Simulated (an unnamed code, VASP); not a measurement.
# MgPd (Pm-3m) in two plane-wave programs

Wanted: the spread between two codes on one cell, functional and k mesh. The cell is taken from a series of runs on this material, whose earlier steps may have relaxed, scaled, displaced or heated it; both programs get it as it stands.

Main program and level: unnamed code; plane waves, with VASP 6.6.1 beside it; LDA.

## (1) Set-up

Symmetry: Pm-3m, No. 221, cubic system. The conventional cell has a = 3.155 Å, b = 3.155 Å, c = 3.155 Å, α = 90.00°, β = 90.00°, γ = 90.00°. Nearest to Mg lie 8 Pd at 2.73 Å. Nearest to Pd lie 8 Mg at 2.73 Å. Farther neighbours are not listed.

Structure file:

```xyz
2
Lattice="3.1554 0.0000 0.0000 0.0000 3.1554 0.0000 0.0000 0.0000 3.1554" Properties=species:S:1:pos:R:3 pbc="T T T"
Mg    0.0000    0.0000    0.0000
Pd    1.5777    1.5777    1.5777
```

## (2) VASP: relaxation of cell and atoms, LDA

The relaxed volume is the usual yardstick between codes: in a stiff, nearly cubic crystal its relative difference is about their pressure difference at one cell divided by the bulk modulus.

Lines of VASP's logs that name or quote its potential files are left out.

Input file INCAR:

```
PREC = Accurate
ENCUT = 600
EDIFF = 1E-6
ISMEAR = -1
SIGMA = 0.05
LREAL = F
LASPH = T
NELM = 80
ALGO = Normal
ISIF = 3
LWAVE = F
LCHARG = F
GGA = CA
IBRION = 2
NSW = 80
EDIFFG = -0.01
```

Input file POSCAR:

```
MgPd
1.0
    3.1553839000      0.0000000000      0.0000000000
    0.0000000000      3.1553839000      0.0000000000
    0.0000000000      0.0000000000      3.1553839000
Mg Pd
1 1
Direct
    0.0000000000      0.0000000000      0.0000000000
    0.5000000000      0.5000000000      0.5000000000
```

Input file KPOINTS:

```
Automatic mesh
0
Gamma
  12 12 12
```

The projector-augmented-wave data sets are Mg and Pd (LDA family, release 64).

Started as:

```
mpirun -np 1 vasp_std > vasp.out
```

Numbers of over 12 decimals in the logs are rounded to 6 here.

Log:

```text
[banner, memory and clock lines left out]
POSCAR found type information on POSCAR MgPd
 POSCAR found :  2 types and       2 ions
 LDA part: xc-table for (Slater(with rela. corr.)+CA(PZ))
 , standard interpolation
 POSCAR, INCAR and KPOINTS ok, starting setup
 FFT: planning ... GRIDC
 FFT: planning ... GRID_SOFT
 FFT: planning ... GRID
 WAVECAR not read
 entering main loop
N       E                     dE             d eps       ncg     rms          rms(c)
DAV:   1     0.492856146715E+02    0.49286E+02   -0.64807E+03  1720   0.121E+03
DAV:   2    -0.901029079030E+01   -0.58296E+02   -0.54650E+02  1770   0.196E+02
DAV:   3    -0.101071479721E+02   -0.10969E+01   -0.10921E+01  2020   0.296E+01
DAV:   4    -0.101120581378E+02   -0.49102E-02   -0.49093E-02  1866   0.210E+00
DAV:   5    -0.101121231583E+02   -0.65020E-04   -0.65020E-04  1892   0.260E-01    0.447E+00
DAV:   6    -0.992981914839E+01    0.18230E+00   -0.21217E+00  1802   0.126E+01    0.132E+00
DAV:   7    -0.987647331186E+01    0.53346E-01   -0.25476E-01  1792   0.450E+00    0.921E-01
DAV:   8    -0.985917863104E+01    0.17295E-01   -0.15180E-02  1782   0.105E+00    0.835E-02
DAV:   9    -0.985903292114E+01    0.14571E-03   -0.65442E-04  1890   0.219E-01    0.601E-02
DAV:  10    -0.985900932360E+01    0.23598E-04   -0.13701E-05  1822   0.427E-02    0.300E-03
DAV:  11    -0.985900915455E+01    0.16905E-06   -0.69213E-07  1036   0.717E-03
   1 F= -.98590092E+01 E0= -.98557559E+01  d E =-.985901E+01
       N       E                     dE             d eps       ncg     rms          rms(c)
DAV:   1    -0.112067223292E+02   -0.13477E+01   -0.19916E+01  1732   0.484E+01    0.872E+00
DAV:   2    -0.101528673919E+02    0.10539E+01   -0.16567E+01  1784   0.350E+01    0.358E+00
DAV:   3    -0.988719471899E+01    0.26567E+00   -0.13706E+00  1750   0.114E+01    0.898E-01
DAV:   4    -0.988239409011E+01    0.48006E-02   -0.14628E-02  1752   0.950E-01    0.552E-01
DAV:   5    -0.988092666404E+01    0.14674E-02   -0.71787E-03  1756   0.483E-01    0.706E-02
DAV:   6    -0.988096636340E+01   -0.39699E-04   -0.32094E-04  1930   0.161E-01    0.149E-02
DAV:   7    -0.988097748253E+01   -0.11119E-04   -0.76816E-06  1752   0.224E-02    0.287E-03
DAV:   8    -0.988097759226E+01   -0.10972E-06   -0.52412E-07   924   0.565E-03
   2 F= -.98809776E+01 E0= -.98778536E+01  d E =-.219684E-01
       N       E                     dE             d eps       ncg     rms          rms(c)
DAV:   1    -0.100291613884E+02   -0.14818E+00   -0.22155E+00  1728   0.165E+01    0.253E+00
DAV:   2    -0.990763253782E+01    0.12153E+00   -0.14240E+00  1782   0.107E+01    0.100E+00
DAV:   3    -0.989003774055E+01    0.17595E-01   -0.10696E-01  1748   0.301E+00    0.274E-01
DAV:   4    -0.988931211183E+01    0.72563E-03   -0.18892E-03  1740   0.316E-01    0.679E-02
DAV:   5    -0.988931549547E+01   -0.33836E-05   -0.16870E-04  1824   0.110E-01    0.149E-02
DAV:   6    -0.988932114937E+01   -0.56539E-05   -0.31787E-06  1754   0.147E-02    0.130E-03
DAV:   7    -0.988932121360E+01   -0.64237E-07   -0.87617E-08   864   0.241E-03
   3 F= -.98893212E+01 E0= -.98861698E+01  d E =-.303121E-01
[... lines that VASP prints between these steps are left out, but for these:]
 reached required accuracy - stopping structural energy minimisation
```

From OUTCAR (step 2):

```text
 ion  position               nearest neighbor table
   1  0.000  0.000  0.000-   2 2.73   2 2.73   2 2.73   2 2.73   2 2.73   2 2.73   2 2.73   2 2.73

   2  0.500  0.500  0.500-   1 2.73   1 2.73   1 2.73   1 2.73   1 2.73   1 2.73   1 2.73   1 2.73

----------------------------------------------------------------------------------------

  volume of cell :      31.4164

  direct lattice vectors                    reciprocal lattice vectors
     3.155383900  0.000000000  0.000000000     0.316918648  0.000000000  0.000000000
     0.000000000  3.155383900  0.000000000     0.000000000  0.316918648  0.000000000
     0.000000000  0.000000000  3.155383900     0.000000000  0.000000000  0.316918648

 Following reciprocal coordinates:
            Coordinates               Weight
  0.000000  0.000000  0.000000      1.000000
  0.083333  0.000000  0.000000      6.000000
  0.166667  0.000000  0.000000      6.000000
  0.250000  0.000000  0.000000      6.000000
  0.333333  0.000000  0.000000      6.000000
  0.416667  0.000000  0.000000      6.000000
  0.500000  0.000000  0.000000      3.000000
  0.083333  0.083333  0.000000     12.000000
  0.166667  0.083333  0.000000     24.000000
  0.250000  0.083333  0.000000     24.000000
  0.333333  0.083333  0.000000     24.000000
  0.416667  0.083333  0.000000     24.000000
  0.500000  0.083333  0.000000     12.000000
  0.166667  0.166667  0.000000     12.000000
  0.250000  0.166667  0.000000     24.000000
  0.333333  0.166667  0.000000     24.000000
  0.416667  0.166667  0.000000     24.000000
  0.500000  0.166667  0.000000     12.000000
  0.250000  0.250000  0.000000     12.000000
  0.333333  0.250000  0.000000     24.000000
  0.416667  0.250000  0.000000     24.000000
  0.500000  0.250000  0.000000     12.000000
  0.333333  0.333333  0.000000     12.000000
  0.416667  0.333333  0.000000     24.000000
 [... further k-points ...]
   k-points           NKPTS =     84   k-points in BZ     NKDIM =     84   number of bands    NBANDS=     10
[...]
8      15.9182      0.00000
      9      17.4264      0.00000
     10      17.4264      0.00000

 k-point     7 :       0.5000    0.0000    0.0000
  band No.  band energies     occupation
      1       1.9302      2.00000
      2       3.2539      2.00000
      3       3.6433      2.00000
      4       4.2140      2.00000
      5       4.2140      2.00000
      6       5.1658      2.00000
      7       6.9626      1.98390
      8      15.8143      0.00000
      9      17.8275      0.00000
     10      17.8275      0.00000

 k-point     8 :       0.0833    0.0833    0.0000
  band No.  band energies     occupation
      1      -0.5177      2.00000
      2       2.9194      2.00000
      3       2.9515      2.00000
      4       4.9218      2.00000
      5       4.9897      2.00000
      6       5.0035      2.00000
      7      13.4690      0.00000
      8      13.7869      0.00000
      9      14.7874      0.00000
     10      17.6098      0.00000

 k-point     9 :       0.1667    0.0833    0.0000
  band No.  band energies     occupation
      1      -0.1679      2.00000
      2       2.9931      2.00000
      3       3.0997      2.00000
      4       4.7477      2.00000
      5       4.8276      2.00000
      6       5.0180      2.00000
      7      11.8916      0.00000
      8      14.0593      0.00000
      9      15.2600      0.00000
     10      17.4788      0.00000

 [... further k-points ...]

------------------------ aborting loop because EDIFF is reached ----------------------------------------

  FORCE on cell =-STRESS in cart. coord.  units (eV):
  Direction    XX          YY          ZZ          XY          YZ          ZX
  --------------------------------------------------------------------------------------
  augment    73.10432    73.10432    73.10432    -0.00000     0.00000    -0.00000
  -------------------------------------------------------------------------------------
  Total       -0.0004721     -0.0004721     -0.0004721      0.0000000      0.0000000     -0.0000000
  in kB       -0.0254055     -0.0254055     -0.0254055      0.0000000      0.0000000     -0.0000000
  external PRESSURE =      -0.0254055 kB  Pullay stress =       0.0000000 kB

 VOLUME and BASIS-vectors are now :
 -----------------------------------------------------------------------------
  energy-cutoff  :      600.00
  volume of cell :       29.78
      direct lattice vectors                 reciprocal lattice vectors
     3.099458042 -0.000000000 -0.000000000     0.322637050  0.000000000  0.000000000
    -0.000000000  3.099458042 -0.000000000     0.000000000  0.322637050 -0.000000000
    -0.000000000  0.000000000  3.099458042     0.000000000  0.000000000  0.322637050

 POSITION                                       TOTAL-FORCE (eV/Angst)
 -----------------------------------------------------------------------------------
      0.00000      0.00000      0.00000         0.000000     -0.000000      0.000000
      1.54973      1.54973      1.54973        -0.000000      0.000000      0.000000
 -----------------------------------------------------------------------------------
    total drift:                                0.000000      0.000000      0.000000

  FREE ENERGIE OF THE ION-ELECTRON SYSTEM (eV)
  ---------------------------------------------------
  free  energy   TOTEN  =        -9.8893212136 eV

  energy  without entropy=       -9.8830183515  energy(sigma->0) =       -9.88616978

 reached required accuracy - stopping structural energy minimisation

[... 15 further parts left out ...]
```

## (3) the unnamed code: relaxation of cell and atoms, LDA

The unnamed code runs on its default PAW (the set named soft_2) files.

The same cell, functional (in two slightly different forms), mesh and smearing now go to the unnamed code.

Input file input.yaml:

```yaml
crystal:
  lattice:
    - [3.1553839, 0.0, 0.0]
    - [0.0, 3.1553839, 0.0]
    - [0.0, 0.0, 3.1553839]
  atoms:
    - { symbol: Mg, position: [0.0, 0.0, 0.0] }
    - { symbol: Pd, position: [0.5, 0.5, 0.5] }
basis:
  ecutwfc: 420
  xc_grid: 2
hamiltonian:
  xc: lda
kpoints:
  mp_grid: { grid: [12, 12, 12] }
scf:
  occupations: { method: fermi_dirac, width: 0.05 }
  max_iter: 150
output:
  forces: true
  stress: true
relax:
  f_tol: 0.01
  max_steps: 60
  cell: {}
checkpoint:
  write: "../lda.run"
  compress: false
  write_wavefunctions: false
  write_every: 100000
```

Started as:

```
dft run input.yaml --threads 1 --pin off --max-ram 2355MiB --backend cpu --events-out ev --progress --plain --runs-dir out
```

Log:

```text
Engine: dft, x86_64-unknown-linux-gnu
Pseudopotentials: kind: paw
Pseudopotential: Mg, paw, valence charge 10, recommended cutoff 420 eV (normal), Mg.paw
Pseudopotential: Pd, paw, valence charge 18, recommended cutoff 420 eV (normal), Pd.paw
Functional definition: SPW92
  exchange = slater_x
  correlation = pw_c
Crystal: 2 atoms, lattice volume = 31.416 Å³
Basis set: ecut = 420 eV, 619 PW (Γ), exchange–correlation on 48×48×48 points (8 copies of the dense FFT grid, shifted against one another)
Bands: 18, of which v1, the nominal top of the filled ones, is band 14 counted from 1 (13 counted from 0)
Symmetry: 48 space group operations
Space group: Pm-3m (ITA 221), of the structure as read, at distance tolerance 3.2e-5 Å
k-points: 84 of 1728
Non-local potential: Mg, projectors of the file, l = 0: 3, l = 1: 2, l = 2: 1
Non-local potential: Pd, projectors of the file, l = 0: 2, l = 1: 2, l = 2: 2, l = 3: 1
PAW form: soft (Blöchl's): semilocal exchange-correlation on the pseudo side does not see the compensation charge
PAW frozen core: Mg, regenerated for the run's functional, and the local potential with it (the file was generated under x = pbe(κ = 0.804, μ = 0.219515), c = pbe(β = 0.066725))
PAW frozen core: Pd, regenerated for the run's functional, and the local potential with it (the file was generated under x = pbe(κ = 0.804, μ = 0.219515), c = pbe(β = 0.066725))
PAW one-centre angular grid: Mg, 110 points (default); XC on 64 Gauss nodes
PAW one-centre angular grid: Pd, 590 points (default); XC on 64 Gauss nodes
Initial density: superposition of atomic densities (neutral atoms: chi_scale 0, normalization atom), corrected by the library's trained network
Initial wavefunctions: pseudopotential atomic-orbital guess
Functional: x = slater, c = lda
SCF iter   1: F=—  HF=-8747.644453 eV  |F-HF|=—  |Δ(HF+E_count)|=         —  Δρ=1.15e-2  dr2=3.48e-2  ethr=1.77e-3  ⟨swp⟩=5.2  Hψ=7088  notcnv=0
preconditioner: auto → none  [metal: Δε(μ)=0.024 eV  Ē_g=9.235 eV  σ=0.050 eV  W_gap=0.12  n_scr=6 (ndim 8)  ℏωp=22.9 eV  f_vac=0.000  D(μ)=0.82/eV (n_scr^D=6)  sad-step TF]
SCF iter   2: F=—  HF=-8747.635795 eV  |F-HF|=—  |Δ(HF+E_count)|=   8.66e-3  Δρ=5.58e-3  dr2=9.66e-3  ethr=1.24e-4  ⟨swp⟩=2.4  Hψ=2936  notcnv=0  defer=7
SCF iter   3: F=—  HF=-8747.633493 eV  |F-HF|=—  |Δ(HF+E_count)|=   2.30e-3  Δρ=6.43e-4  dr2=4.76e-5  ethr=3.45e-5  ⟨swp⟩=2.2  Hψ=2098  notcnv=0  defer=7
SCF iter   4: F=—  HF=-8747.633481 eV  |F-HF|=—  |Δ(HF+E_count)|=   1.14e-5  Δρ=1.57e-4  dr2=7.29e-6  ethr=1.70e-7  ⟨swp⟩=2.3  Hψ=2669  notcnv=0  defer=7
iter 5 did not close the SCF: its close was put off for the readings that it lacked (scf_convergence_deferred on its scf_iter line)
SCF iter   5: F=-8747.633481 eV  HF=-8747.633481 eV  |F-HF|=1.30e-8  |Δ(HF+E_count)|=   7.11e-7  Δρ=2.43e-5  dr2=8.92e-8  ethr=2.60e-8  ⟨swp⟩=2.0  Hψ=1855  notcnv=0  defer=7
SCF iter   6: F=-8747.633481 eV  HF=-8747.633481 eV  |F-HF|=2.36e-11  |Δ(HF+E_count)|=   2.29e-8  Δρ=1.42e-6  dr2=3.40e-10  ethr=3.18e-10  ⟨swp⟩=2.2  Hψ=5045  notcnv=0
SCF 1 converged in 6 iterations: F = -8747.633481 eV  dr2 = 3.40e-10
  greatest PAW one-centre occupation: 1.000 electrons in one spin orbital (limit 2), on the Mg atom at site 0 (counted from 0), in its partial waves of l = 1
relax step   1: F+E_penalty+E_count = -8747.63348061 eV  Δ(F+E_penalty+E_count) = +0.000e0 eV  max|allowed force component| = 1.486e-29 eV/Å  Δτ_max = 0.0000 Å  P = -5.326 GPa  Ω = 31.416 Å³  (6 SCF iters, dr2 threshold 1.00e-7 eV, accepted)
[...]
relax step   2: F+E_penalty+E_count = -8747.65935443 eV  Δ(F+E_penalty+E_count) = -2.587e-2 eV  max|allowed force component| = 2.123e-29 eV/Å  Δτ_max = 0.0000 Å  P = +1.546 GPa  Ω = 29.458 Å³  energy of the carried Pulay correction = +2.033e-4 eV  (6 SCF iters, dr2 threshold 2.00e-7 eV, accepted)
[...]
relax step   3: F+E_penalty+E_count = -8747.66111555 eV  Δ(F+E_penalty+E_count) = -1.761e-3 eV  max|allowed force component| = 3.205e-30 eV/Å  Δτ_max = 0.0000 Å  P = -0.143 GPa  Ω = 29.877 Å³  energy of the carried Pulay correction = +1.587e-4 eV  (6 SCF iters, dr2 threshold 2.00e-7 eV, accepted)
[...]
relax step   4: F+E_penalty+E_count = -8747.66113589 eV  Δ(F+E_penalty+E_count) = -2.034e-5 eV  max|allowed force component| = 7.412e-30 eV/Å  Δτ_max = 0.0000 Å  P = -0.003 GPa  Ω = 29.841 Å³  energy of the carried Pulay correction = +1.625e-4 eV  (6 SCF iters, dr2 threshold 5.14e-8 eV, accepted)
[...]
relax step   5: F+E_penalty+E_count = -8747.66095690 eV  Δ(F+E_penalty+E_count) = +1.790e-4 eV  max|allowed force component| = 2.136e-30 eV/Å  Δτ_max = 0.0000 Å  P = +0.002 GPa  Ω = 29.841 Å³  stress off target by 1.56e-3 GPa  SCF on the basis re-selected at this cell (its energy is not comparable with the rows above)  (8 SCF iters)
basis re-selected at this cell: Δ(F+E_penalty+E_count) = +1.790e-4 eV, ΔP = +0.005 GPa vs the last step (what re-selecting the basis moved, of the pressure what is left beyond the Pulay correction that the steps carried, after the strain that the cell walked since its last selection, with what the two solves' SCF thresholds leave and, on support functions, any second-order correction that the steps lacked; it is no m [...]
SCF converged after 8 iterations
Free energy (F): -8747.660957 eV
Harris-Foulkes:  -8747.660957 eV  (|F-HF|=1.82e-12)
Internal energy: -8747.654627 eV  (E = F + TS)
E sigma→0 (E₀):  -8747.657792 eV
Entropy (-TS):   -0.006330 eV (-3.165 meV/atom)
Fermi energy:    14.343956 eV
--- Per-component energies (eV) ---
  E_band       = -506.050778
  E_kinetic    = 594.004392
  E_local      = -3405.273208  (includes V_loc(G=0)·N_el)
  E_nonlocal   = 318.655670
  E_hartree    = 1299.097442
  E_xc         = -198.370238
  E_vxc        = -251.255170  (∫ρ·V_xc dr)
  E_paw        = -3893.989047  (= ΣΔE_a)
  E_vpaw       = -360.377526  (= ΣTr[D̂ρ^β])
  E_aug_tail   = 0.000179  (compensation charges beyond the density's cutoff)
  E_ewald      = -3462.611031
  E_core_change = 0.831213  (= ΣΔE_core)
  E_smearing   = -0.006330  (= −TS)
  E_closure    = 0.000000  (closes the sum)
  Σ components = -8747.660957   (vs F -8747.660957, Δ=0.00e0)
--- Forces (eV/Å), atoms counted from 1 ---
  atom   1  Mg     0.00000000     0.00000000    -0.00000000
  atom   2  Pd     0.00000000    -0.00000000     0.00000000
  max |Σ_I F_I| component: 4.14e-30 eV/Å
--- Stress (GPa, compression-positive) ---
        0.001565      -0.000000      -0.000000
       -0.000000       0.001565      -0.000000
       -0.000000      -0.000000       0.001565
  P = ⅓ Tr σ = 0.0016 GPa (0.016 kbar)
--- Relaxed structure (4 steps of the walk, 4 accepted, 1 SCFs on fresh bases) ---
  F+E_penalty+E_count = -8747.66095690 eV   max|allowed force component| = 2.136e-30 eV/Å   (the final SCF, on the basis selected at the relaxed cell)
  cell:  # Å, volume = 29.8407 Å³
    - [3.101722, 0, 0]
    - [0, 3.101722, 0.0]
    - [0, 0.0, 3.101722]
  atoms:
    - { symbol: Mg, position: [0, 0, 0] }
    - { symbol: Pd, position: [0.5, 0.5, 0.5] }
```

The job ended after 4.1 s (1 thread of AMD EPYC 9R45 (Zen 5), shared host; peak memory 0.37 GiB).

## (4) Side by side

Known differences besides the potentials themselves: the two LDA forms differ slightly; the data sets hold 28 valence electrons in the unnamed code (on its default PAW (the set named soft_2) files) and 12 in VASP; the cutoff is 420 eV in the unnamed code and 600 eV in VASP; VASP's log shows a relativistic correction to its local exchange, the unnamed code's none; the unnamed code adds a Pulay correction to the stress that steers its cell, VASP none. Total energies have different zeros and are not compared.

Compared:

```csv
quantity,unnamed code,VASP,difference
volume (Å³),29.84,29.78,+0.22 %
"edge a after relaxation, in the typed setting (Å)",3.102,3.099,+0.07 %
```

## (5) Outcome

```
difference in volume (relaxation of cell and atoms, LDA) : 0.22 %
```

The difference in volume is 0.22 % (relaxation of cell and atoms, LDA), within the 1.2 % picked in this series as the mark of a large difference, as far as the stopping tolerances let one tell. The data sets hold unlike numbers of valence electrons (28 in the unnamed code and 12 in VASP), so part of the differences may come from the potentials. Such differences can come from data sets, numerical settings and the points named under the comparisons, not from the functional's error against experiment.

[Lines on the potential files, build, host, timing and source positions are cut from VASP's logs without a mark.]

[Logs are printed without paths, hosts, clocks, repeated set-up lines and the standing remarks that a program may print on its own settings, such as how far it seeks lower states.]

[Hosts, paths, dates, database ids (printed as entryN), source tags and the programs' standing remarks are cut or masked in the printed files.]

[VASP runs that did not converge can be left out without a line of their own.]
